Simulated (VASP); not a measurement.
# LaCr2Si2C: structure and properties in VASP, part 2 of 14

Aim: relax LaCr2Si2C, then compute properties on the relaxed cell. The start is a computed cell from the Materials Project.

VASP 6.6.1, plane waves and PAW; the level of theory is named at each step.

So far: The starting structure; Magnetic order: ferromagnetic.

### Step 2. Magnetic order: ferromagnetic (continued)

Level of this step: rev-vdW-DF2, DFT+U (Cr d 4 eV), spin-polarised from a ferromagnetic start; plane waves and PAW (La, Cr_pv, Si, C) (VASP).

OUTCAR, selected parts (step 2):

```text
ion  position               nearest neighbor table
   1  0.000  0.000  0.000-   6 2.78   6 2.78   4 3.11   5 3.11   4 3.11   5 3.11   4 3.11   5 3.11
                             4 3.11   5 3.11
   2  0.000  0.500  0.500-   6 2.01   6 2.01   4 2.53   5 2.53   4 2.53   5 2.53   3 2.84   3 2.84
                             3 2.84   3 2.84
   3  0.500  0.000  0.500-   6 2.01   6 2.01   4 2.53   4 2.53   5 2.53   5 2.53   2 2.84   2 2.84
                             2 2.84   2 2.84
   4  0.500  0.500  0.775-   5 2.50   3 2.53   2 2.53   3 2.53   2 2.53   5 3.06   1 3.11   1 3.11
                             1 3.11   1 3.11
   5  0.500  0.500  0.225-   4 2.50   3 2.53   2 2.53   3 2.53   2 2.53   4 3.06   1 3.11   1 3.11
                             1 3.11   1 3.11
   6  0.000  0.000  0.500-   2 2.01   3 2.01   2 2.01   3 2.01   1 2.78   1 2.78

  LATTYP: Found a simple tetragonal cell.
 ALAT       =     4.0207253300
 C/A-ratio  =     1.3825920757

 Subroutine GETGRP returns: Found 16 space group operations
 (whereof 16 operations were pure point group operations)

The static configuration has the point symmetry D_4h.

 Found     30 irreducible k-points:

   k-points           NKPTS =     30   k-points in BZ     NKDIM =     30   number of bands    NBANDS=     36

   dimension x,y,z NGX =    30 NGY =   30 NGZ =   42
   dimension x,y,z NGXF=    60 NGYF=   60 NGZF=   84

   ENCUT  =  520.0 eV  38.22 Ry    6.18 a.u.   7.48  7.48 10.34*2*pi/ulx,y,z

   NELECT =      47.0000    total number of electrons

 k-points in reciprocal lattice and weights: Automatic mesh
   0.00000000  0.00000000  0.00000000       0.007
   0.16666667  0.00000000  0.00000000       0.028
   0.33333333  0.00000000  0.00000000       0.028
   0.50000000  0.00000000  0.00000000       0.014
   0.16666667  0.16666667  0.00000000       0.028
   0.33333333  0.16666667  0.00000000       0.056
   0.50000000  0.16666667  0.00000000       0.028
   0.33333333  0.33333333  0.00000000       0.028
   0.50000000  0.33333333  0.00000000       0.028
[...]
0.50000000  0.33333333  0.50000000       0.028
   0.50000000  0.50000000  0.50000000       0.007

atom =   2  type =  2  l = 2

 onsite density matrix

spin component  1

  0.4171 -0.0000 -0.0000 -0.0000  0.0000
 -0.0000  0.7986  0.0000  0.0000  0.0000
 -0.0000  0.0000  0.7323 -0.0000 -0.0999
 -0.0000  0.0000 -0.0000  0.7735 -0.0000
  0.0000  0.0000 -0.0999 -0.0000  0.6976

spin component  2

  0.1667  0.0000 -0.0000  0.0000 -0.0000
  0.0000  0.0865  0.0000 -0.0000 -0.0000
 -0.0000  0.0000  0.1353  0.0000  0.1217
  0.0000 -0.0000  0.0000  0.1839  0.0000
 -0.0000 -0.0000  0.1217  0.0000  0.2760

 occupancies and eigenvectors

  o =  0.0651  v =  0.0000  0.0000  0.0000  0.0000  0.0000  0.0000  0.0000  0.8661  0.0000 -0.4998      0.0000  0.0000  0.0000  0.0000  0.0000  0.0000  0.0000  0.0000  0.0000  0.0000
  o =  0.0865  v =  0.0000  0.0000  0.0000  0.0000  0.0000  0.0000  1.0000 -0.0000  0.0000  0.0000      0.0000  0.0000  0.0000  0.0000  0.0000  0.0000  0.0000  0.0000  0.0000  0.0000
  o =  0.1667  v =  0.0000  0.0000  0.0000  0.0000  0.0000  1.0000  0.0000  0.0000  0.0000  0.0000      0.0000  0.0000  0.0000  0.0000  0.0000  0.0000  0.0000  0.0000  0.0000  0.0000
  o =  0.1839  v =  0.0000  0.0000  0.0000  0.0000  0.0000  0.0000 -0.0000 -0.0000  1.0000 -0.0000      0.0000  0.0000  0.0000  0.0000  0.0000  0.0000  0.0000  0.0000  0.0000  0.0000
  o =  0.3462  v =  0.0000  0.0000  0.0000  0.0000  0.0000  0.0000 -0.0000 -0.4998 -0.0000 -0.8661      0.0000  0.0000  0.0000  0.0000  0.0000  0.0000  0.0000  0.0000  0.0000  0.0000
  o =  0.4171  v =  1.0000  0.0000  0.0000  0.0000  0.0000  0.0000  0.0000  0.0000  0.0000  0.0000      0.0000  0.0000  0.0000  0.0000  0.0000  0.0000  0.0000  0.0000  0.0000  0.0000
  o =  0.6136  v =  0.0000  0.0000 -0.6437  0.0000 -0.7653  0.0000  0.0000  0.0000  0.0000  0.0000      0.0000  0.0000  0.0000  0.0000  0.0000  0.0000  0.0000  0.0000  0.0000  0.0000
  o =  0.7735  v =  0.0000 -0.0000 -0.0000  1.0000  0.0000  0.0000  0.0000  0.0000  0.0000  0.0000      0.0000  0.0000  0.0000  0.0000  0.0000  0.0000  0.0000  0.0000  0.0000  0.0000
  o =  0.7986  v =  0.0000 -1.0000  0.0000 -0.0000 -0.0000  0.0000  0.0000  0.0000  0.0000  0.0000      0.0000  0.0000  0.0000  0.0000  0.0000  0.0000  0.0000  0.0000  0.0000  0.0000
  o =  0.8163  v =  0.0000 -0.0000 -0.7653 -0.0000  0.6437  0.0000  0.0000  0.0000  0.0000  0.0000      0.0000  0.0000  0.0000  0.0000  0.0000  0.0000  0.0000  0.0000  0.0000  0.0000

atom =   3  type =  2  l = 2

 onsite density matrix

spin component  1

  0.4171 -0.0000 -0.0000 -0.0000  0.0000
 -0.0000  0.7735 -0.0000 -0.0000  0.0000
 -0.0000 -0.0000  0.7323 -0.0000  0.0999
 -0.0000 -0.0000 -0.0000  0.7986  0.0000
  0.0000  0.0000  0.0999  0.0000  0.6976

spin component  2

  0.1667  0.0000 -0.0000 -0.0000  0.0000
  0.0000  0.1839  0.0000  0.0000 -0.0000
 -0.0000  0.0000  0.1353  0.0000 -0.1217
 -0.0000  0.0000  0.0000  0.0865 -0.0000
  0.0000 -0.0000 -0.1217 -0.0000  0.2760

 occupancies and eigenvectors

  o =  0.0651  v =  0.0000  0.0000  0.0000  0.0000  0.0000  0.0000  0.0000  0.8661  0.0000  0.4998      0.0000  0.0000  0.0000  0.0000  0.0000  0.0000  0.0000  0.0000  0.0000  0.0000
  o =  0.0865  v =  0.0000  0.0000  0.0000  0.0000  0.0000  0.0000  0.0000 -0.0000  1.0000 -0.0000      0.0000  0.0000  0.0000  0.0000  0.0000  0.0000  0.0000  0.0000  0.0000  0.0000
  o =  0.1667  v =  0.0000  0.0000  0.0000  0.0000  0.0000  1.0000  0.0000  0.0000  0.0000  0.0000      0.0000  0.0000  0.0000  0.0000  0.0000  0.0000  0.0000  0.0000  0.0000  0.0000
  o =  0.1839  v =  0.0000  0.0000  0.0000  0.0000  0.0000  0.0000  1.0000 -0.0000 -0.0000  0.0000      0.0000  0.0000  0.0000  0.0000  0.0000  0.0000  0.0000  0.0000  0.0000  0.0000
  o =  0.3462  v =  0.0000  0.0000  0.0000  0.0000  0.0000  0.0000  0.0000 -0.4998  0.0000  0.8661      0.0000  0.0000  0.0000  0.0000  0.0000  0.0000  0.0000  0.0000  0.0000  0.0000
  o =  0.4171  v =  1.0000  0.0000  0.0000  0.0000  0.0000  0.0000  0.0000  0.0000  0.0000  0.0000      0.0000  0.0000  0.0000  0.0000  0.0000  0.0000  0.0000  0.0000  0.0000  0.0000
  o =  0.6136  v =  0.0000  0.0000 -0.6437 -0.0000  0.7653  0.0000  0.0000  0.0000  0.0000  0.0000      0.0000  0.0000  0.0000  0.0000  0.0000  0.0000  0.0000  0.0000  0.0000  0.0000
  o =  0.7735  v =  0.0000  1.0000 -0.0000  0.0000 -0.0000  0.0000  0.0000  0.0000  0.0000  0.0000      0.0000  0.0000  0.0000  0.0000  0.0000  0.0000  0.0000  0.0000  0.0000  0.0000
  o =  0.7986  v =  0.0000 -0.0000  0.0000  1.0000  0.0000  0.0000  0.0000  0.0000  0.0000  0.0000      0.0000  0.0000  0.0000  0.0000  0.0000  0.0000  0.0000  0.0000  0.0000  0.0000
  o =  0.8163  v =  0.0000  0.0000  0.7653 -0.0000  0.6437  0.0000  0.0000  0.0000  0.0000  0.0000      0.0000  0.0000  0.0000  0.0000  0.0000  0.0000  0.0000  0.0000  0.0000  0.0000

 average (electrostatic) potential at core
       1 -93.2480       2 -66.7764       3 -66.7764       4 -79.3993       5 -79.3993
       6 -44.9862

 E-fermi :   9.8859

 spin component 1
 k-point     1 :       0.0000    0.0000    0.0000
  band No.  band energies     occupation
    ...
     21       7.3345      1.00000
     22       7.5242      1.00000
     23       7.5242      1.00000
     24       8.1880      1.00000
     25       9.2622      1.00000
     26      10.1342      0.00000
     27      10.2437      0.00000
     28      10.2437      0.00000
     29      10.3826      0.00000
     30      11.9149      0.00000
    ...

 k-point     2 :       0.1667    0.0000    0.0000
  band No.  band energies     occupation
    ...
     22       7.3952      1.00000
     23       7.5284      1.00000
     24       7.7234      1.00000
     25       9.6943      1.00000
     26       9.7879      0.99722
     27      10.0584      0.00000
     28      10.5580      0.00000
     29      10.5965      0.00000
     30      10.8916      0.00000
     31      12.0228      0.00000
    ...

 k-point     3 :       0.3333    0.0000    0.0000
  band No.  band energies     occupation
    ...
     23       7.4756      1.00000
     24       7.8876      1.00000
     25       9.2527      1.00000
     26       9.6971      1.00000
     27       9.8658      0.71538
     28      10.5635      0.00000
     29      10.9958      0.00000
     30      11.5628      0.00000
     31      12.0477      0.00000
     32      12.6858      0.00000
    ...

 k-point     4 :       0.5000    0.0000    0.0000
  band No.  band energies     occupation
    ...
     23       7.5384      1.00000
     24       8.2264      1.00000
     25       9.0709      1.00000
     26       9.4418      1.00000
     27       9.5085      1.00000
     28      10.9542      0.00000
     29      11.2052      0.00000
     30      12.0574      0.00000
     31      12.1602      0.00000
     32      12.6808      0.00000
    ...

 k-point     5 :       0.1667    0.1667    0.0000
  band No.  band energies     occupation
    ...
     21       7.3076      1.00000
     22       7.4584      1.00000
     23       7.5074      1.00000
     24       7.5876      1.00000
     25       9.0628      1.00000
     26      10.0104      0.00022
     27      10.2120      0.00000
     28      10.3159      0.00000
     29      11.0324      0.00000
     30      11.2792      0.00000
    ...

 k-point     6 :       0.3333    0.1667    0.0000
  band No.  band energies     occupation
    ...
     22       7.1426      1.00000
     23       7.4685      1.00000
     24       7.8290      1.00000
     25       9.1640      1.00000
     26       9.4562      1.00000
     27      10.0676      0.00000
     28      10.6580      0.00000
     29      11.2350      0.00000
     30      11.6925      0.00000
     31      11.8428      0.00000
    ...

Total vdW correction in eV:      5.8421262

  Total        4.3935542      4.3935542      2.1023304      0.0000000      0.0000000      0.0000000
  in kB       78.3284060     78.3284060     37.4804049      0.0000000      0.0000000      0.0000000
  external PRESSURE =      64.7124056 kB  Pullay stress =       0.0000000 kB

  energy-cutoff  :      520.00
  volume of cell :       89.87
      direct lattice vectors                 reciprocal lattice vectors
     4.020725330  0.000000000  0.000000000     0.248711344  0.000000000  0.000000000
     0.000000000  4.020725330  0.000000000     0.000000000  0.248711344  0.000000000
     0.000000000  0.000000000  5.559022980     0.000000000  0.000000000  0.179887726

 POSITION                                       TOTAL-FORCE (eV/Angst)
 -----------------------------------------------------------------------------------
      0.00000      0.00000      0.00000        -0.000000     -0.000000      0.000000
      0.00000      2.01036      2.77951        -0.000000     -0.000000      0.000000
      2.01036      0.00000      2.77951        -0.000000     -0.000000      0.000000
      2.01036      2.01036      4.30993         0.000000      0.000000      0.798653
      2.01036      2.01036      1.24910         0.000000     -0.000000     -0.798653
      0.00000      0.00000      2.77951        -0.000000     -0.000000      0.000000
 -----------------------------------------------------------------------------------
    total drift:                                0.000000     -0.000000      0.000000

  FREE ENERGIE OF THE ION-ELECTRON SYSTEM (eV)
  ---------------------------------------------------
  free  energy   TOTEN  =       -28.9290989840 eV

  energy  without entropy=      -28.9275545970  energy(sigma->0) =      -28.92832679

Total vdW correction in eV:      5.8421014

 total charge
# of ion       s       p       d       f       tot
--------------------------------------------------
    1        2.009   5.649   0.840   0.172   8.671
    2        0.324   6.385   4.233   0.000  10.943
    3        0.324   6.385   4.233   0.000  10.943
    4        0.773   0.923   0.000   0.000   1.696
    5        0.773   0.923   0.000   0.000   1.696
    6        0.899   1.481   0.000   0.000   2.379
--------------------------------------------------
tot          5.103  21.746   9.307   0.172  36.327

 magnetization (x)
# of ion       s       p       d       f       tot
--------------------------------------------------
    1       -0.002  -0.006   0.025  -0.022  -0.005
    2        0.008   0.020   2.563   0.000   2.591
    3        0.008   0.020   2.563   0.000   2.591
    4       -0.032  -0.112   0.000   0.000  -0.144
    5       -0.032  -0.112   0.000   0.000  -0.144
    6       -0.033  -0.278   0.000   0.000  -0.311
--------------------------------------------------
tot         -0.082  -0.468   5.151  -0.022   4.579

[... 6 further parts left out ...]
```

The k-mesh is coarse for a metal. A U on the itinerant d states of such a compound is hard to justify; it moves the bands at the Fermi level and favours large moments. The PAW data sets were made with PBE, which is usual practice but a small mismatch for other functionals. At this level the cell is under a pressure of 6.5 GPa, so at these settings it is away from equilibrium.

This step gave:

- SCF cycles: 21
- electrons: 47
- bands: 36
- irreducible k-points: 30
- symmetry operations: 16
- free energy (TOTEN): -28.93 eV
- energy at zero smearing: -28.93 eV
- Fermi energy: 9.886 eV
- pressure: 6.471 GPa
- moment of the cell, from the last line of the log: 4.518 μB
- metallic: yes

Spin moment in the PAW sphere by atom:

```
atom  spin moment in the PAW sphere (μB)
 La1                               -0.01
 Cr2                                2.59
 Cr3                                2.59
 Si4                               -0.14
 Si5                               -0.14
  C6                               -0.31
```

Force by atom:

```
atom  x (eV/Å)  y (eV/Å)  z (eV/Å)   size
 La1     0.000     0.000     0.000  0.000
 Cr2     0.000     0.000     0.000  0.000
 Cr3     0.000     0.000     0.000  0.000
 Si4     0.000     0.000     0.799  0.799
 Si5     0.000     0.000    -0.799  0.799
  C6     0.000     0.000     0.000  0.000
```

The run ends ferromagnetic with a largest moment of 2.59 μB, and the mesh shows no gap.

Wall times in the study that this comes from, which may hold more runs than are used here (VASP, rev-vdW-DF2+U, spin-polarised, LaCr2Si2C, cutoff 520 eV), all on 8 MPI ranks of AMD EPYC 7R43 (Zen 3), shared host:

| run | atoms | k-mesh | runs | wall time |
| --- | --- | --- | --- | --- |
| SCF | 6 | 6×6×4 | 10 | 1.9 to 4.7 min each |
| SCF | 12 | 6×6×2 | 1 | 7.2 min |
| SCF | 12 | 6×6×6 | 1 | 18 min |
| SCF | 12 | 6×6×4 | 1 | 16 min |
| cell relaxation | 6 | 6×6×4 | 2 | 5.6 to 19 min each |
| SCF and bands | 6 | 6×6×4 | 1 | 6.4 min |
| SCF and DOS | 6 | 8×8×6 | 1 | 5.3 min |

(Continued in part 3 of 14.)

[Lines on the potential files, build, host, timing and source positions are cut from VASP's logs without a mark.]

[Logs are printed without paths, hosts, clocks, repeated set-up lines and the standing remarks that a program may print on its own settings, such as how far it seeks lower states.]

[Hosts, paths, dates, database ids (printed as entryN), source tags and the programs' standing remarks are cut or masked in the printed files.]

[A measured line is paired with the nearest computed mode of its activity, which favours agreement.]

[In band tables of VASP the shares of atoms and orbitals are scaled to a sum of 1 inside the atoms' spheres.]
